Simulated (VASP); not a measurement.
# BaAs2Ru2 (I4/mmm) in VASP: single point with PBEsol

Aim: the single point of BaAs2Ru2 with PBEsol.

Everything below comes from runs of VASP 6.6.1. Logs are shortened: lines on timing, memory, paths and dates and some standing lists are left out, and cuts for length are marked.

### Step 1. The cell of the first run

Symmetry: I4/mmm, No. 139, tetragonal system. Conventional cell: a = 4.142 Å, b = 4.142 Å, c = 12.059 Å, α = 90.00°, β = 90.00°, γ = 90.00°. Within 4.5 Å of Ba (site symmetry 4/mmm) lie 10 As at 3.43 to 4.24 Å and 8 Ru at 3.66 Å and 4 Ba at 4.14 Å. Within 3.2 Å of As (site symmetry 4mm) lie 4 Ru at 2.41 Å. Within 3.2 Å of Ru (site symmetry -4m2) lie 4 As at 2.41 Å and 4 Ru at 2.93 Å.

### Step 2. Single point, PBEsol

Input file INCAR:

```
SYSTEM = BaAs2Ru2
ALGO = Normal
EDIFF = 1E-7
ENCUT = 520
GGA = PS
ISIF = 2
ISMEAR = 0
LASPH = .True.
LCHARG = .True.
LELF = .True.
LREAL = .False.
LVHAR = .True.
LWAVE = .False.
NBANDS = 32
NELM = 100
PREC = Accurate
SIGMA = 0.1
```

Input file KPOINTS:

```
k-points
0
Gamma
  12 12 12
  0 0 0
```

Input file POSCAR:

```
BaAs2Ru2
1.0
   -2.0711882272      2.0711882272      6.0293680614
    2.0711882272     -2.0711882272      6.0293680614
    2.0711882272      2.0711882272     -6.0293680614
Ba As Ru
1 2 2
Direct
    0.0000000000      0.0000000000      0.0000000000
    0.6480115169      0.6480115169      0.0000000000
    0.3519884831      0.3519884831      0.0000000000
    0.7500000000      0.2500000000      0.5000000000
    0.2500000000      0.7500000000      0.5000000000
```

Potentials or basis: VASP PAW PBE potentials, release 64 (Ba_sv, As, Ru_pv).

On the command line:

```sh
$ cat potpaw_PBE.64/Ba_sv/POTCAR potpaw_PBE.64/As/POTCAR potpaw_PBE.64/Ru_pv/POTCAR > POTCAR
$ mpirun -np 1 vasp_std > vasp.out
```

OUTCAR:

```text
SYSTEM = BaAs2Ru2
   EDIFF = 1E-7
   ENCUT = 520
   GGA = PS
   ISIF = 2
   ISMEAR = 0
   LASPH = .True.
   LREAL = .False.
   NELM = 100
   PREC = Accurate

 ion  position               nearest neighbor table
   1  0.000  0.000  0.000-   2 3.43   2 3.43   2 3.43   3 3.43   2 3.43   3 3.43   3 3.43   3 3.43
                             4 3.66   5 3.66   5 3.66   4 3.66   4 3.66   4 3.66   5 3.66   5 3.66
   2  0.648  0.648  0.000-   5 2.41   4 2.41   4 2.41   5 2.41   1 3.43   1 3.43   1 3.43   1 3.43

   3  0.352  0.352  0.000-   4 2.41   5 2.41   5 2.41   4 2.41   1 3.43   1 3.43   1 3.43   1 3.43

   4  0.750  0.250  0.500-   3 2.41   2 2.41   3 2.41   2 2.41   5 2.93   5 2.93   5 2.93   5 2.93
                             1 3.66   1 3.66   1 3.66   1 3.66
   5  0.250  0.750  0.500-   3 2.41   2 2.41   3 2.41   2 2.41   4 2.93   4 2.93   4 2.93   4 2.93
                             1 3.66   1 3.66   1 3.66   1 3.66

  LATTYP: Found a body centered tetragonal cell.
 ALAT       =     4.1423764544
 C/A-ratio  =     2.9110671750

  Lattice vectors:

 A1 = (  -2.0711882272,   2.0711882272,   6.0293680614)
 A2 = (   2.0711882272,  -2.0711882272,   6.0293680614)
 A3 = (   2.0711882272,   2.0711882272,  -6.0293680614)

Analysis of symmetry for initial positions (statically):
=====================================================================
 Subroutine PRICEL returns:
 Original cell was already a primitive cell.

 Routine SETGRP: Setting up the symmetry group for a
 body centered tetragonal supercell.

 Subroutine GETGRP returns: Found 16 space group operations
 (whereof 16 operations were pure point group operations)
 out of a pool of 16 trial point group operations.

The static configuration has the point symmetry D_4h.

Analysis of symmetry for dynamics (positions and initial velocities):
=====================================================================
 Subroutine PRICEL returns:
 Original cell was already a primitive cell.

 Routine SETGRP: Setting up the symmetry group for a
 body centered tetragonal supercell.

 Subroutine GETGRP returns: Found 16 space group operations
 (whereof 16 operations were pure point group operations)
 out of a pool of 16 trial point group operations.

The dynamic configuration has the point symmetry D_4h.

 Subroutine INISYM returns: Found 16 space group operations
 (whereof 16 operations are pure point group operations),
 and found     1 'primitive' translations

----------------------------------------------------------------------------------------

                                     Primitive cell

  volume of cell :     103.4596

  direct lattice vectors                    reciprocal lattice vectors
    -2.071188227  2.071188227  6.029368061     0.000000000  0.241407320  0.082927430
     2.071188227 -2.071188227  6.029368061     0.241407320  0.000000000  0.082927430
     2.071188227  2.071188227 -6.029368061     0.241407320  0.241407320  0.000000000

  length of vectors
     6.703202262  6.703202262  6.703202262     0.255253703  0.255253703  0.341401507

  position of ions in fractional coordinates (direct lattice)
     0.000000000  0.000000000  0.000000000
     0.648011517  0.648011517  0.000000000
     0.351988483  0.351988483  0.000000000
     0.750000000  0.250000000  0.500000000
     0.250000000  0.750000000  0.500000000

  ion indices of the primitive-cell ions
   primitive index   ion index
                 1           1
                 2           2
                 3           3
                 4           4
                 5           5

----------------------------------------------------------------------------------------

 KPOINTS: k-points

Automatic generation of k-mesh.
 Grid dimensions read from file:
 generate k-points for:   12   12   12

 Generating k-lattice:

  Cartesian coordinates                     Fractional coordinates (reciprocal lattice)
     0.000000000  0.020117277  0.006910619     0.083333333  0.000000000  0.000000000
     0.020117277  0.000000000  0.006910619     0.000000000  0.083333333  0.000000000
     0.020117277  0.020117277  0.000000000     0.000000000  0.000000000  0.083333333

  Length of vectors
     0.021271142  0.021271142  0.028450126

  Shift w.r.t. Gamma in fractional coordinates (k-lattice)
     0.000000000  0.000000000  0.000000000

 Subroutine IBZKPT returns following result:
 ===========================================

 Found    163 irreducible k-points:

 Following reciprocal coordinates:
            Coordinates               Weight
  0.000000  0.000000  0.000000      1.000000
  0.083333  0.000000  0.000000      8.000000
  0.166667 -0.000000  0.000000      8.000000
  0.250000 -0.000000  0.000000      8.000000
  0.333333 -0.000000  0.000000      8.000000
  0.416667 -0.000000  0.000000      8.000000
[... 16 lines left out ...]
  0.500000  0.166667  0.000000     16.000000
 -0.416667  0.166667 -0.000000     16.000000
 [... further k-points ...]
   k-points           NKPTS =    163   k-points in BZ     NKDIM =    163   number of bands    NBANDS=     32
   number of dos      NEDOS =    301   number of ions     NIONS =      5
   total plane-waves  NPLWV = 125000
   dimension x,y,z NGX =    50 NGY =   50 NGZ =   50
   dimension x,y,z NGXF=   100 NGYF=  100 NGZF=  100
   ions per type =               1   2   2
   NGX,Y,Z   is equivalent  to a cutoff of  12.40, 12.40, 12.40 a.u.
   NGXF,Y,Z  is equivalent  to a cutoff of  24.80, 24.80, 24.80 a.u.
 SYSTEM =  BaAs2Ru2
   PREC   = accura    normal or accurate (medium, high low for compatibility)
   ISTART =      0    job   : 0-new  1-cont  2-samecut
   ICHARG =      2    charge: 1-file 2-atom 10-const
   ISPIN  =      1    spin polarized calculation?
   LNONCOLLINEAR =      F non collinear calculations
   LSORBIT =      F    spin-orbit coupling
   LASPH  =      T    aspherical Exc in radial PAW
   ENCUT  =  520.0 eV  38.22 Ry    6.18 a.u.  12.46 12.46 12.46*2*pi/ulx,y,z
   NELM   =    100;   NELMIN=  2; NELMDL= -5     # of ELM steps
   EDIFF  = 0.1E-06   stopping-criterion for ELM
   LREAL  =      F    real-space projection
   EDIFFG = 0.1E-05   stopping-criterion for IOM
   NSW    =      0    number of steps for IOM
   IBRION =     -1    ionic relax: 0-MD 1-quasi-New 2-CG
   NFREE  =      0    steps in history (QN), initial steepest desc. (CG)
   ISIF   =      2    stress and relaxation
   ISYM   =      2    0-nonsym 1-usesym 2-fastsym
   POTIM  = 0.5000    time-step for ionic-motion
   TEBEG  =    0.0;   TEEND  =   0.0 temperature during run
   PSTRESS=    0.0 pullay stress
   NELECT =      48.0000    total number of electrons
   NUPDOWN=      -1.0000    fix difference up-down
   EMIN   =  10.00;   EMAX   =-10.00  energy-range for DOS
   EFERMI =   0.00;   METHOD = LEGACY
   ISMEAR =     0;   SIGMA  =   0.10  broadening in eV -4-tet -1-fermi 0-gaus
   EFERMI_NEDOS =   21; number of points for ismear=-14 and -15
   IALGO  =     38    algorithm
   IMIX   =      4    mixing-type and parameters
     AMIX     =   0.40;   BMIX     =  1.00
     AMIX_MAG =   1.60;   BMIX_MAG =  1.00
  volume/ion in A,a.u.               =      20.69       139.64
  Fermi-wavevector in a.u.,A,eV,Ry     =   1.267355  2.394954 21.853522  1.606189
  Thomas-Fermi vector in A             =   2.400507
   LORBIT       =      0    0 simple, 1 ext, 2 COOP (PROOUT), +10 PAW based schemes
   GGA     = PS    functional components
   LHFCALC =     F    Hartree Fock is set to
   AEXX    =    0.0000 exact exchange contribution
   IVDW    =     0    specifies the selected vdW correction
   LEPSILON=     F    determine dielectric tensor
   LRPA    =     F    only Hartree local field effects (RPA)
 non-spin polarized calculation
 Gauss-broadening in eV      SIGMA  =   0.10
  energy-cutoff  :      520.00
  volume of cell :      103.46
 maximum number of plane-waves:      2823
 NGX is ok and might be reduce to    50
   NGX = 25   NGY = 25   NGZ = 25

 number of electron      48.0000005 magnetization

 Free energy of the ion-electron system (eV)
  ---------------------------------------------------
  ext. energy  EPLUGINS =         0.00000000
  ---------------------------------------------------
  free energy    TOTEN  =       -36.08076440 eV

  energy without entropy =      -36.07275543  energy(sigma->0) =      -36.07675992

 E-fermi :   6.7291     XC(G=0): -11.0695

 val. band max:        6.7242501843   @ k =   0.5000   0.5000   0.2500
 cond. band min:       6.7327737295   @ k =  -0.2500  -0.3333   0.2500
 fundamental gap:      0.0085235452
 Fermi energy:         6.7291057146

 k-point     1 :       0.0000    0.0000    0.0000
  band No.  band energies     occupation
      1     -35.7599      2.00000
      2     -35.7599      2.00000
      3     -35.5329      2.00000
      4     -35.5329      2.00000
      5     -35.4798      2.00000
      6     -35.4192      2.00000
[... 24 lines left out ...]
     31      11.2899      0.00000
     32      11.3771      0.00000

 k-point     2 :       0.0833    0.0000    0.0000
  band No.  band energies     occupation
      1     -35.7567      2.00000
      2     -35.7561      2.00000
      3     -35.5374      2.00000
      4     -35.5368      2.00000
      5     -35.4787      2.00000
      6     -35.4202      2.00000
[... 24 lines left out ...]
     31      11.5010      0.00000
     32      11.6424      0.00000
[... 733 lines left out ...]
     31      11.2061      0.00000
     32      11.5805      0.00000

 k-point    24 :      -0.4167    0.1667   -0.0000
  band No.  band energies     occupation
      1     -35.7473      2.00000
      2     -35.6969      2.00000
      3     -35.6068      2.00000
      4     -35.5555      2.00000
      5     -35.4557      2.00000
      6     -35.4422      2.00000
[... 24 lines left out ...]
     31      11.2375      0.00000
     32      11.7066      0.00000

 [... further k-points ...]

------------------------ aborting loop because EDIFF is reached ----------------------------------------

  FORCE on cell =-STRESS in cart. coord.  units (eV):
  Direction    XX          YY          ZZ          XY          YZ          ZX
  --------------------------------------------------------------------------------------
  -------------------------------------------------------------------------------------
  Total        0.4912687      0.4912687      0.4600609      0.0000000      0.0000000      0.0000000
  in kB        7.6077945      7.6077945      7.1245104      0.0000000      0.0000000      0.0000000
  external PRESSURE =       7.4466998 kB  Pullay stress =       0.0000000 kB

 VOLUME and BASIS-vectors are now :
 -----------------------------------------------------------------------------
  energy-cutoff  :      520.00
  volume of cell :      103.46
      direct lattice vectors                 reciprocal lattice vectors
    -2.071188227  2.071188227  6.029368061     0.000000000  0.241407320  0.082927430
     2.071188227 -2.071188227  6.029368061     0.241407320  0.000000000  0.082927430
     2.071188227  2.071188227 -6.029368061     0.241407320  0.241407320  0.000000000

 POSITION                                       TOTAL-FORCE (eV/Angst)
 -----------------------------------------------------------------------------------
      0.00000      0.00000      0.00000        -0.000000     -0.000000      0.000000
      0.00000      0.00000      7.81420         0.000000      0.000000     -0.005623
      0.00000      0.00000      4.24454         0.000000      0.000000      0.005623
      0.00000      2.07119      3.01468        -0.000000     -0.000000      0.000000
      2.07119      0.00000      3.01468        -0.000000     -0.000000      0.000000
 -----------------------------------------------------------------------------------
    total drift:                               -0.000000      0.000000      0.000000

  FREE ENERGIE OF THE ION-ELECTRON SYSTEM (eV)
  ---------------------------------------------------
  free  energy   TOTEN  =       -36.0807644043 eV

  energy  without entropy=      -36.0727554293  energy(sigma->0) =      -36.07675992
```

It took 9.5 min on 1 thread of Intel Xeon 6975P-C (Granite Rapids), shared host; peak memory 0.73 GiB.

What came out:

* Free energy: -36.0808 eV
* Pressure: 0.7 GPa
* Largest force: 0.006 eV/Å
* Band gap on the k mesh: zero (bands 24 and 25 overlap by 1.16 eV)

Forces on the atoms (eV/Å):
```
Ba   0.000  0.000  0.000
As   0.000  0.000 -0.006
As   0.000  0.000  0.006
Ru   0.000  0.000  0.000
Ru   0.000  0.000  0.000
```

Levels at points of the mesh, in eV from the Fermi level:
| k point | band 21 | band 22 | band 23 | band 24 | band 25 | band 26 | band 27 | band 28 |
| --- | --- | --- | --- | --- | --- | --- | --- | --- |
| (0.00, 0.00, 0.00) | -1.06 | -0.21 | -0.16 | -0.16 | 0.31 | 1.21 | 2.45 | 3.17 |
| (0.50, 0.00, 0.00) | -1.88 | -1.78 | -1.23 | -1.03 | 1.14 | 1.15 | 2.02 | 2.79 |
| (0.50, 0.50, 0.00) | -2.15 | -1.10 | -1.01 | -0.64 | -0.63 | -0.27 | 1.46 | 1.51 |
| (0.50, 0.50, 0.50) | -0.29 | -0.19 | 0.31 | 0.31 | 0.62 | 1.21 | 1.66 | 3.36 |

Caveat: the PAW data sets were made with another functional, which shifts forces and pressure a little; spin-orbit coupling is left out, which moves the levels of the heavy elements.
